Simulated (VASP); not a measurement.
# La3PbC (Pm-3m) in VASP: relaxation of volume and atoms at fixed shape with LDA

Aim: the relaxation of volume and atoms at fixed shape of La3PbC with LDA.

All numbers are computed with VASP 6.6.1; they aren't measurements. Logs are shortened: lines on timing, memory, paths and dates and some standing lists are left out, and cuts for length are marked.

## Step 1: The cell of the first run

The structure is cubic, space group Pm-3m (No. 221). The conventional cell has a = 5.239 Å, b = 5.239 Å, c = 5.239 Å, α = 90.00°, β = 90.00°, γ = 90.00°. La (site symmetry 4/mmm) has 2 C at 2.62 Å within 3.5 Å. Pb (site symmetry m-3m) has 12 La at 3.70 Å and 8 C at 4.54 Å within 4.9 Å. C (site symmetry m-3m) has 6 La at 2.62 Å within 3.5 Å.

## Step 2: Relaxation of volume and atoms at fixed shape, LDA

The input, INCAR:

```
PREC = Accurate
ENCUT = 600
EDIFF = 1E-6
ISMEAR = 1
SIGMA = 0.1
LREAL = F
LASPH = T
NELM = 60
ALGO = Normal
ISIF = 8
LWAVE = F
LCHARG = F
GGA = CA
IBRION = 2
NSW = 80
EDIFFG = -0.02
```

The input, KPOINTS:

```
regular mesh
0
Gamma
  5 5 5
```

The input, POSCAR:

```
La3PbC
1.0
    5.2391680000      0.0000000000      0.0000000000
    0.0000000000      5.2391680000      0.0000000000
    0.0000000000      0.0000000000      5.2391680000
La Pb C
3 1 1
Direct
    0.5000000000      0.0000000000      0.5000000000
    0.0000000000      0.5000000000      0.5000000000
    0.5000000000      0.5000000000      0.0000000000
    0.0000000000      0.0000000000      0.0000000000
    0.5000000000      0.5000000000      0.5000000000
```

Potentials or basis: VASP PAW LDA potentials, release 64 (La, Pb_d, C).

Started as:

```
cat potpaw_LDA.64/La/POTCAR potpaw_LDA.64/Pb_d/POTCAR potpaw_LDA.64/C/POTCAR > POTCAR
mpirun -np 1 vasp_std > vasp.out
```

OUTCAR:

```text
PREC = Accurate
   ENCUT = 600
   EDIFF = 1E-6
   ISMEAR = 1
   LREAL = F
   LASPH = T
   NELM = 60
   ISIF = 8
   GGA = CA
   IBRION = 2
   NSW = 80
   EDIFFG = -0.02

 ion  position               nearest neighbor table
   1  0.500  0.000  0.500-   5 2.62   5 2.62   4 3.70   4 3.70   4 3.70   4 3.70
   2  0.000  0.500  0.500-   5 2.62   5 2.62   4 3.70   4 3.70   4 3.70   4 3.70
   3  0.500  0.500  0.000-   5 2.62   5 2.62   4 3.70   4 3.70   4 3.70   4 3.70
   4  0.000  0.000  0.000-   1 3.70   2 3.70   3 3.70   1 3.70   2 3.70   2 3.70   3 3.70   2 3.70
                             1 3.70   3 3.70   1 3.70   3 3.70
   5  0.500  0.500  0.500-   1 2.62   2 2.62   3 2.62   3 2.62   1 2.62   2 2.62

  LATTYP: Found a simple cubic cell.
 ALAT       =     5.2391680000

  Lattice vectors:

 A1 = (   5.2391680000,   0.0000000000,   0.0000000000)
 A2 = (   0.0000000000,   5.2391680000,   0.0000000000)
 A3 = (   0.0000000000,   0.0000000000,   5.2391680000)

Analysis of symmetry for initial positions (statically):
=====================================================================
 Subroutine PRICEL returns:
 Original cell was already a primitive cell.

 Routine SETGRP: Setting up the symmetry group for a
 simple cubic supercell.

 Subroutine GETGRP returns: Found 48 space group operations
 (whereof 48 operations were pure point group operations)
 out of a pool of 48 trial point group operations.

The static configuration has the point symmetry O_h .

Analysis of symmetry for dynamics (positions and initial velocities):
=====================================================================
 Subroutine PRICEL returns:
 Original cell was already a primitive cell.

 Routine SETGRP: Setting up the symmetry group for a
 simple cubic supercell.

 Subroutine GETGRP returns: Found 48 space group operations
 (whereof 48 operations were pure point group operations)
 out of a pool of 48 trial point group operations.

The dynamic configuration has the point symmetry O_h .

 Subroutine INISYM returns: Found 48 space group operations
 (whereof 48 operations are pure point group operations),
 and found     1 'primitive' translations

----------------------------------------------------------------------------------------

                                     Primitive cell

  volume of cell :     143.8093

  direct lattice vectors                    reciprocal lattice vectors
     5.239168000  0.000000000  0.000000000     0.190870001  0.000000000  0.000000000
     0.000000000  5.239168000  0.000000000     0.000000000  0.190870001  0.000000000
     0.000000000  0.000000000  5.239168000     0.000000000  0.000000000  0.190870001

  length of vectors
     5.239168000  5.239168000  5.239168000     0.190870001  0.190870001  0.190870001

  position of ions in fractional coordinates (direct lattice)
     0.500000000  0.000000000  0.500000000
     0.000000000  0.500000000  0.500000000
     0.500000000  0.500000000  0.000000000
     0.000000000  0.000000000  0.000000000
     0.500000000  0.500000000  0.500000000

  ion indices of the primitive-cell ions
   primitive index   ion index
                 1           1
                 2           2
                 3           3
                 4           4
                 5           5

----------------------------------------------------------------------------------------

 KPOINTS: regular mesh

Automatic generation of k-mesh.
 Grid dimensions read from file:
 generate k-points for:    5    5    5

 Generating k-lattice:

  Cartesian coordinates                     Fractional coordinates (reciprocal lattice)
     0.038174000  0.000000000  0.000000000     0.200000000  0.000000000  0.000000000
     0.000000000  0.038174000  0.000000000     0.000000000  0.200000000  0.000000000
     0.000000000  0.000000000  0.038174000     0.000000000  0.000000000  0.200000000

  Length of vectors
     0.038174000  0.038174000  0.038174000

  Shift w.r.t. Gamma in fractional coordinates (k-lattice)
     0.000000000  0.000000000  0.000000000

 Subroutine IBZKPT returns following result:
 ===========================================

 Found     10 irreducible k-points:

 Following reciprocal coordinates:
            Coordinates               Weight
  0.000000  0.000000  0.000000      1.000000
  0.200000  0.000000  0.000000      6.000000
  0.400000  0.000000  0.000000      6.000000
  0.200000  0.200000  0.000000     12.000000
  0.400000  0.200000  0.000000     24.000000
  0.400000  0.400000  0.000000     12.000000
  0.200000  0.200000  0.200000      8.000000
  0.400000  0.200000  0.200000     24.000000
  0.400000  0.400000  0.200000     24.000000
  0.400000  0.400000  0.400000      8.000000
   k-points           NKPTS =     10   k-points in BZ     NKDIM =     10   number of bands    NBANDS=     30
   number of dos      NEDOS =    301   number of ions     NIONS =      5
   total plane-waves  NPLWV =  74088
   dimension x,y,z NGX =    42 NGY =   42 NGZ =   42
   dimension x,y,z NGXF=    84 NGYF=   84 NGZF=   84
   ions per type =               3   1   1
   NGX,Y,Z   is equivalent  to a cutoff of  13.33, 13.33, 13.33 a.u.
   NGXF,Y,Z  is equivalent  to a cutoff of  26.65, 26.65, 26.65 a.u.
 SYSTEM =  unknown system
   PREC   = accura    normal or accurate (medium, high low for compatibility)
   ISTART =      0    job   : 0-new  1-cont  2-samecut
   ICHARG =      2    charge: 1-file 2-atom 10-const
   ISPIN  =      1    spin polarized calculation?
   LNONCOLLINEAR =      F non collinear calculations
   LSORBIT =      F    spin-orbit coupling
   LASPH  =      T    aspherical Exc in radial PAW
   ENCUT  =  600.0 eV  44.10 Ry    6.64 a.u.  10.46 10.46 10.46*2*pi/ulx,y,z
   NELM   =     60;   NELMIN=  2; NELMDL= -5     # of ELM steps
   EDIFF  = 0.1E-05   stopping-criterion for ELM
   LREAL  =      F    real-space projection
   EDIFFG = -.2E-01   stopping-criterion for IOM
   NSW    =     80    number of steps for IOM
   IBRION =      2    ionic relax: 0-MD 1-quasi-New 2-CG
   NFREE  =      1    steps in history (QN), initial steepest desc. (CG)
   ISIF   =      8    stress and relaxation
   ISYM   =      2    0-nonsym 1-usesym 2-fastsym
   POTIM  = 0.5000    time-step for ionic-motion
   TEBEG  =    0.0;   TEEND  =   0.0 temperature during run
   PSTRESS=    0.0 pullay stress
   NELECT =      51.0000    total number of electrons
   NUPDOWN=      -1.0000    fix difference up-down
   EMIN   =  10.00;   EMAX   =-10.00  energy-range for DOS
   EFERMI =   0.00;   METHOD = LEGACY
   ISMEAR =     1;   SIGMA  =   0.10  broadening in eV -4-tet -1-fermi 0-gaus
   EFERMI_NEDOS =   21; number of points for ismear=-14 and -15
   IALGO  =     38    algorithm
   IMIX   =      4    mixing-type and parameters
     AMIX     =   0.40;   BMIX     =  1.00
     AMIX_MAG =   1.60;   BMIX_MAG =  1.00
  volume/ion in A,a.u.               =      28.76       194.09
  Fermi-wavevector in a.u.,A,eV,Ry     =   1.158784  2.189785 18.269642  1.342781
  Thomas-Fermi vector in A             =   2.295383
   LORBIT       =      0    0 simple, 1 ext, 2 COOP (PROOUT), +10 PAW based schemes
   GGA     = CA    functional components
   LHFCALC =     F    Hartree Fock is set to
   AEXX    =    0.0000 exact exchange contribution
   IVDW    =     0    specifies the selected vdW correction
   LEPSILON=     F    determine dielectric tensor
   LRPA    =     F    only Hartree local field effects (RPA)
 conjugate gradient relaxation of ions
 non-spin polarized calculation
 Methfessel and Paxton  Order N= 1 SIGMA  =   0.10
  energy-cutoff  :      600.00
  volume of cell :      143.81
 maximum number of plane-waves:      4817
 NGX is ok and might be reduce to    42
   NGX = 21   NGY = 21   NGZ = 21

--------------------------------------- Ionic step        1  -------------------------------------------

 number of electron      50.9999999 magnetization

 Free energy of the ion-electron system (eV)
  ---------------------------------------------------
  ext. energy  EPLUGINS =         0.00000000
  ---------------------------------------------------
  free energy    TOTEN  =       -33.11847349 eV

  energy without entropy =      -33.11944025  energy(sigma->0) =      -33.11879574

------------------------ aborting loop because EDIFF is reached ----------------------------------------

  FORCE on cell =-STRESS in cart. coord.  units (eV):
  Direction    XX          YY          ZZ          XY          YZ          ZX
  --------------------------------------------------------------------------------------
  -------------------------------------------------------------------------------------
  Total       -3.6917798     -3.6917798     -3.6917798      0.0000000      0.0000000      0.0000000
  in kB      -41.1300649    -41.1300649    -41.1300649      0.0000000      0.0000000      0.0000000
  external PRESSURE =     -41.1300649 kB  Pullay stress =       0.0000000 kB
[... 63 lines left out ...]
  energy  without entropy=      -33.2010222954  energy(sigma->0) =      -33.20062773

--------------------------------------- Ionic step        3  -------------------------------------------

 number of electron      51.0000002 magnetization

 Free energy of the ion-electron system (eV)
  ---------------------------------------------------
  ext. energy  EPLUGINS =         0.00000000
  ---------------------------------------------------
  free energy    TOTEN  =       -33.24767835 eV

  energy without entropy =      -33.24895862  energy(sigma->0) =      -33.24810511

 E-fermi :   8.3916     XC(G=0): -10.4279

 val. band max:        8.3350223716   @ k =   0.0000   0.0000   0.0000
 cond. band min:       8.4090791664   @ k =   0.0000   0.0000   0.0000
 fundamental gap:      0.0740567948
 Fermi energy:         8.3916022427

 k-point     1 :       0.0000    0.0000    0.0000
  band No.  band energies     occupation
      1     -24.0674      2.00000
      2     -23.7516      2.00000
      3     -23.7516      2.00000
      4      -8.4736      2.00000
      5      -8.4736      2.00000
      6      -8.4736      2.00000
[... 351 lines left out ...]
  FREE ENERGIE OF THE ION-ELECTRON SYSTEM (eV)
  ---------------------------------------------------
  free  energy   TOTEN  =       -33.2476783550 eV

  energy  without entropy=      -33.2489586151  energy(sigma->0) =      -33.24810511

 reached required accuracy - stopping structural energy minimisation
```

It took 94 s on 1 thread of Intel Xeon 6975P-C (Granite Rapids), shared host; peak memory 0.26 GiB.

What came out:

```
Free energy                           : -33.2477 eV
Relaxed volume                        : 26.86 Å³/atom
Relaxed cell                          : a = 5.121 Å, b = 5.121 Å, c = 5.121 Å, α = 90.00°, β = 90.00°, γ = 90.00°
Space group after relaxing (to 0.1 Å) : Pm-3m (No. 221)
Energy gained by relaxing             : 25.8 meV/atom
Ionic steps                           : 3
Pressure after relaxing               : 0.0 GPa
Band gap on the k mesh                : zero (an odd number of electrons rules out a gap without spin polarisation)
```

Step by step:
```
step  energy change (eV)  largest force (eV/Å)  pressure (GPa)  volume (Å³)
   1              0.0000                0.0000           -4.11       143.81
   2             -0.0820                0.0000            2.96       128.98
   3             -0.1292                0.0000           -0.01       134.29
```

Final structure:
```yaml
crystal:
  lattice:
    - [5.12094, 0.00000, 0.00000]
    - [0.00000, 5.12094, 0.00000]
    - [0.00000, 0.00000, 5.12094]
  atoms:
    - { symbol: La, position: [0.50000, 0.00000, 0.50000] }
    - { symbol: La, position: [0.00000, 0.50000, 0.50000] }
    - { symbol: La, position: [0.50000, 0.50000, 0.00000] }
    - { symbol: Pb, position: [0.00000, 0.00000, 0.00000] }
    - { symbol: C, position: [0.50000, 0.50000, 0.50000] }
```

Caveat: spin-orbit coupling is left out, which moves the levels of the heavy elements.
